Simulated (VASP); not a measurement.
# TaTc (Pm-3m) in VASP: single point with PBEsol

Aim: the single point of TaTc with PBEsol.

Program: VASP 6.6.1. These are calculated values, not measurements. Logs are shortened: lines on timing, memory, paths and dates and some standing lists are left out, and cuts for length are marked.

### 1 The cell of the first run

It takes space group Pm-3m (No. 221, cubic). Conventional cell: a = 3.152 Å, b = 3.152 Å, c = 3.152 Å, α = 90.00°, β = 90.00°, γ = 90.00°. Ta (site symmetry m-3m) has 8 Tc at 2.73 Å and 6 Ta at 3.15 Å within 3.6 Å. Within 3.6 Å of Tc (site symmetry m-3m) lie 8 Ta at 2.73 Å and 6 Tc at 3.15 Å.

### 2 Single point, PBEsol (15.66 Å³/atom)

INCAR

```
PREC = Accurate
ENCUT = 520
EDIFF = 1E-7
ISMEAR = 0
SIGMA = 0.05
LREAL = F
LASPH = T
NELM = 100
ALGO = Fast
ISIF = 2
LWAVE = F
LCHARG = T
GGA = PS
LELF = T
LVHAR = T
NBANDS = 19
```

KPOINTS

```
Automatic mesh
0
Gamma
  10 10 10
```

POSCAR

```
TaTc
1.0
    3.1521925425      0.0000000000      0.0000000000
    0.0000000000      3.1521925425      0.0000000000
    0.0000000000      0.0000000000      3.1521925425
Ta Tc
1 1
Direct
    0.0000000000      0.0000000000      0.0000000000
    0.5000000000      0.5000000000      0.5000000000
```

Potentials or basis: VASP PAW PBE potentials, release 64 (Ta_pv, Tc_pv).

Started as:

```bash
cat potpaw_PBE.64/Ta_pv/POTCAR potpaw_PBE.64/Tc_pv/POTCAR > POTCAR
mpirun -np 1 vasp_std > vasp.out
```

OUTCAR:

```text
PREC = Accurate
   ENCUT = 520
   EDIFF = 1E-7
   ISMEAR = 0
   LREAL = F
   LASPH = T
   NELM = 100
   ISIF = 2
   GGA = PS

 ion  position               nearest neighbor table
   1  0.000  0.000  0.000-   2 2.73   2 2.73   2 2.73   2 2.73   2 2.73   2 2.73   2 2.73   2 2.73

   2  0.500  0.500  0.500-   1 2.73   1 2.73   1 2.73   1 2.73   1 2.73   1 2.73   1 2.73   1 2.73

  LATTYP: Found a simple cubic cell.
 ALAT       =     3.1521925425

  Lattice vectors:

 A1 = (   3.1521925425,   0.0000000000,   0.0000000000)
 A2 = (   0.0000000000,   3.1521925425,   0.0000000000)
 A3 = (   0.0000000000,   0.0000000000,   3.1521925425)

Analysis of symmetry for initial positions (statically):
=====================================================================
 Subroutine PRICEL returns:
 Original cell was already a primitive cell.

 Routine SETGRP: Setting up the symmetry group for a
 simple cubic supercell.

 Subroutine GETGRP returns: Found 48 space group operations
 (whereof 48 operations were pure point group operations)
 out of a pool of 48 trial point group operations.

The static configuration has the point symmetry O_h .

Analysis of symmetry for dynamics (positions and initial velocities):
=====================================================================
 Subroutine PRICEL returns:
 Original cell was already a primitive cell.

 Routine SETGRP: Setting up the symmetry group for a
 simple cubic supercell.

 Subroutine GETGRP returns: Found 48 space group operations
 (whereof 48 operations were pure point group operations)
 out of a pool of 48 trial point group operations.

The dynamic configuration has the point symmetry O_h .

 Subroutine INISYM returns: Found 48 space group operations
 (whereof 48 operations are pure point group operations),
 and found     1 'primitive' translations

----------------------------------------------------------------------------------------

                                     Primitive cell

  volume of cell :      31.3212

  direct lattice vectors                    reciprocal lattice vectors
     3.152192542  0.000000000  0.000000000     0.317239504  0.000000000  0.000000000
     0.000000000  3.152192542  0.000000000     0.000000000  0.317239504  0.000000000
     0.000000000  0.000000000  3.152192542     0.000000000  0.000000000  0.317239504

  length of vectors
     3.152192542  3.152192542  3.152192542     0.317239504  0.317239504  0.317239504

  position of ions in fractional coordinates (direct lattice)
     0.000000000  0.000000000  0.000000000
     0.500000000  0.500000000  0.500000000

  ion indices of the primitive-cell ions
   primitive index   ion index
                 1           1
                 2           2

----------------------------------------------------------------------------------------

 KPOINTS: Automatic mesh

Automatic generation of k-mesh.
 Grid dimensions read from file:
 generate k-points for:   10   10   10

 Generating k-lattice:

  Cartesian coordinates                     Fractional coordinates (reciprocal lattice)
     0.031723950  0.000000000  0.000000000     0.100000000  0.000000000  0.000000000
     0.000000000  0.031723950  0.000000000     0.000000000  0.100000000  0.000000000
     0.000000000  0.000000000  0.031723950     0.000000000  0.000000000  0.100000000

  Length of vectors
     0.031723950  0.031723950  0.031723950

  Shift w.r.t. Gamma in fractional coordinates (k-lattice)
     0.000000000  0.000000000  0.000000000

 Subroutine IBZKPT returns following result:
 ===========================================

 Found     56 irreducible k-points:

 Following reciprocal coordinates:
            Coordinates               Weight
  0.000000  0.000000  0.000000      1.000000
  0.100000  0.000000  0.000000      6.000000
  0.200000  0.000000  0.000000      6.000000
  0.300000  0.000000  0.000000      6.000000
  0.400000  0.000000  0.000000      6.000000
  0.500000  0.000000  0.000000      3.000000
[... 16 lines left out ...]
  0.200000  0.100000  0.100000     24.000000
  0.300000  0.100000  0.100000     24.000000
 [... further k-points ...]
   k-points           NKPTS =     56   k-points in BZ     NKDIM =     56   number of bands    NBANDS=     19
   number of dos      NEDOS =    301   number of ions     NIONS =      2
   total plane-waves  NPLWV =  13824
   dimension x,y,z NGX =    24 NGY =   24 NGZ =   24
   dimension x,y,z NGXF=    48 NGYF=   48 NGZF=   48
   ions per type =               1   1
   NGX,Y,Z   is equivalent  to a cutoff of  12.66, 12.66, 12.66 a.u.
   NGXF,Y,Z  is equivalent  to a cutoff of  25.32, 25.32, 25.32 a.u.
 SYSTEM =  unknown system
   PREC   = accura    normal or accurate (medium, high low for compatibility)
   ISTART =      0    job   : 0-new  1-cont  2-samecut
   ICHARG =      2    charge: 1-file 2-atom 10-const
   ISPIN  =      1    spin polarized calculation?
   LNONCOLLINEAR =      F non collinear calculations
   LSORBIT =      F    spin-orbit coupling
   LASPH  =      T    aspherical Exc in radial PAW
   ENCUT  =  520.0 eV  38.22 Ry    6.18 a.u.   5.86  5.86  5.86*2*pi/ulx,y,z
   NELM   =    100;   NELMIN=  2; NELMDL= -5     # of ELM steps
   EDIFF  = 0.1E-06   stopping-criterion for ELM
   LREAL  =      F    real-space projection
   EDIFFG = 0.1E-05   stopping-criterion for IOM
   NSW    =      0    number of steps for IOM
   IBRION =     -1    ionic relax: 0-MD 1-quasi-New 2-CG
   NFREE  =      0    steps in history (QN), initial steepest desc. (CG)
   ISIF   =      2    stress and relaxation
   ISYM   =      2    0-nonsym 1-usesym 2-fastsym
   POTIM  = 0.5000    time-step for ionic-motion
   TEBEG  =    0.0;   TEEND  =   0.0 temperature during run
   PSTRESS=    0.0 pullay stress
   NELECT =      24.0000    total number of electrons
   NUPDOWN=      -1.0000    fix difference up-down
   EMIN   =  10.00;   EMAX   =-10.00  energy-range for DOS
   EFERMI =   0.00;   METHOD = LEGACY
   ISMEAR =     0;   SIGMA  =   0.05  broadening in eV -4-tet -1-fermi 0-gaus
   EFERMI_NEDOS =   21; number of points for ismear=-14 and -15
   IALGO  =     68    algorithm
   IMIX   =      4    mixing-type and parameters
     AMIX     =   0.40;   BMIX     =  1.00
     AMIX_MAG =   1.60;   BMIX_MAG =  1.00
  volume/ion in A,a.u.               =      15.66       105.68
  Fermi-wavevector in a.u.,A,eV,Ry     =   1.498071  2.830944 30.534438  2.244218
  Thomas-Fermi vector in A             =   2.609878
   LORBIT       =      0    0 simple, 1 ext, 2 COOP (PROOUT), +10 PAW based schemes
   GGA     = PS    functional components
   LHFCALC =     F    Hartree Fock is set to
   AEXX    =    0.0000 exact exchange contribution
   IVDW    =     0    specifies the selected vdW correction
   LEPSILON=     F    determine dielectric tensor
   LRPA    =     F    only Hartree local field effects (RPA)
 non-spin polarized calculation
 RMM-DIIS sequential band-by-band and
 Gauss-broadening in eV      SIGMA  =   0.05
  energy-cutoff  :      520.00
  volume of cell :       31.32
 maximum number of plane-waves:       862
 NGX is ok and might be reduce to    24
   NGX = 11   NGY = 11   NGZ = 11

 number of electron      23.9999996 magnetization

 Free energy of the ion-electron system (eV)
  ---------------------------------------------------
  ext. energy  EPLUGINS =         0.00000000
  ---------------------------------------------------
  free energy    TOTEN  =       -24.77733600 eV

  energy without entropy =      -24.77601009  energy(sigma->0) =      -24.77667305

 E-fermi :   9.3576     XC(G=0): -13.4506

 val. band max:        9.3446496349   @ k =   0.5000   0.4000   0.0000
 cond. band min:       9.3589479825   @ k =   0.4000   0.1000   0.1000
 fundamental gap:      0.0142983476
 Fermi energy:         9.3576339588

 k-point     1 :       0.0000    0.0000    0.0000
  band No.  band energies     occupation
      1     -29.2982      2.00000
      2     -29.2982      2.00000
      3     -29.2982      2.00000
      4     -24.8626      2.00000
      5     -24.8626      2.00000
      6     -24.8626      2.00000
[... 11 lines left out ...]
     18      18.3394      0.00000
     19      18.3394      0.00000

 k-point     2 :       0.1000    0.0000    0.0000
  band No.  band energies     occupation
      1     -29.3117      2.00000
      2     -29.2932      2.00000
      3     -29.2932      2.00000
      4     -24.9018      2.00000
      5     -24.8658      2.00000
      6     -24.8658      2.00000
[... 11 lines left out ...]
     18      17.6615      0.00000
     19      19.3986      0.00000

 k-point     3 :       0.2000    0.0000    0.0000
  band No.  band energies     occupation
      1     -29.3471      2.00000
      2     -29.2803      2.00000
      3     -29.2803      2.00000
      4     -25.0031      2.00000
      5     -24.8743      2.00000
      6     -24.8743      2.00000
[... 11 lines left out ...]
     18      16.2296      0.00000
     19      21.4930      0.00000

 k-point     4 :       0.3000    0.0000    0.0000
  band No.  band energies     occupation
      1     -29.3903      2.00000
      2     -29.2643      2.00000
      3     -29.2643      2.00000
      4     -25.1264      2.00000
      5     -24.8849      2.00000
      6     -24.8849      2.00000
[... 11 lines left out ...]
     18      14.9436      0.00000
     19      23.8844      0.00000

 k-point     5 :       0.4000    0.0000    0.0000
  band No.  band energies     occupation
      1     -29.4249      2.00000
      2     -29.2512      2.00000
      3     -29.2512      2.00000
      4     -25.2245      2.00000
      5     -24.8935      2.00000
      6     -24.8935      2.00000
[... 11 lines left out ...]
     18      14.4626      0.00000
     19      25.2027      0.00000
[... 334 lines left out ...]
      2     -29.5003      2.00000
      3     -29.2273      2.00000
      4     -25.0993      2.00000
      5     -25.0993      2.00000
      6     -24.8612      2.00000
[... 11 lines left out ...]
     18      15.1532      0.00000
     19      19.7124      0.00000

 k-point    22 :       0.1000    0.1000    0.1000
  band No.  band energies     occupation
      1     -29.3118      2.00000
      2     -29.3118      2.00000
      3     -29.2885      2.00000
      4     -24.9314      2.00000
      5     -24.8906      2.00000
      6     -24.8906      2.00000
[... 11 lines left out ...]
     18      19.2736      0.00000
     19      19.2738      0.00000

 k-point    23 :       0.2000    0.1000    0.1000
  band No.  band energies     occupation
      1     -29.3497      2.00000
      2     -29.2981      2.00000
      3     -29.2851      2.00000
      4     -25.0070      2.00000
      5     -24.9034      2.00000
      6     -24.9002      2.00000
[... 11 lines left out ...]
     18      17.8059      0.00000
     19      20.6423      0.00000

 k-point    24 :       0.3000    0.1000    0.1000
  band No.  band energies     occupation
      1     -29.3964      2.00000
      2     -29.2809      2.00000
      3     -29.2807      2.00000
      4     -25.1135      2.00000
      5     -24.9123      2.00000
      6     -24.9043      2.00000
[... 11 lines left out ...]
     18      16.2307      0.00000
     19      22.1472      0.00000

 [... further k-points ...]

------------------------ aborting loop because EDIFF is reached ----------------------------------------

  FORCE on cell =-STRESS in cart. coord.  units (eV):
  Direction    XX          YY          ZZ          XY          YZ          ZX
  --------------------------------------------------------------------------------------
  -------------------------------------------------------------------------------------
  Total        0.0172877      0.0172877      0.0172877     -0.0000000      0.0000000      0.0000000
  in kB        0.8843210      0.8843210      0.8843210     -0.0000000      0.0000000      0.0000000
  external PRESSURE =       0.8843210 kB  Pullay stress =       0.0000000 kB

 VOLUME and BASIS-vectors are now :
 -----------------------------------------------------------------------------
  energy-cutoff  :      520.00
  volume of cell :       31.32
      direct lattice vectors                 reciprocal lattice vectors
     3.152192542  0.000000000  0.000000000     0.317239504  0.000000000  0.000000000
     0.000000000  3.152192542  0.000000000     0.000000000  0.317239504  0.000000000
     0.000000000  0.000000000  3.152192542     0.000000000  0.000000000  0.317239504

 POSITION                                       TOTAL-FORCE (eV/Angst)
 -----------------------------------------------------------------------------------
      0.00000      0.00000      0.00000         0.000000      0.000000      0.000000
      1.57610      1.57610      1.57610         0.000000      0.000000      0.000000
 -----------------------------------------------------------------------------------
    total drift:                                0.000000      0.000000     -0.000000

  FREE ENERGIE OF THE ION-ELECTRON SYSTEM (eV)
  ---------------------------------------------------
  free  energy   TOTEN  =       -24.7773360023 eV

  energy  without entropy=      -24.7760100884  energy(sigma->0) =      -24.77667305
```

Wall time 14 s (1 thread of Intel Xeon Platinum 8488C (Sapphire Rapids), shared host); peak memory 0.16 GiB.

Results:

| Item | Value |
| --- | --- |
| Free energy | -24.7773 eV |
| Pressure | 0.1 GPa |
| Band gap on the k mesh | zero (bands 12 and 13 overlap by 1.89 eV) |

Caveat: the PAW data sets were made with another functional, which shifts forces and pressure a little; spin-orbit coupling is left out, which moves the levels of the heavy elements.
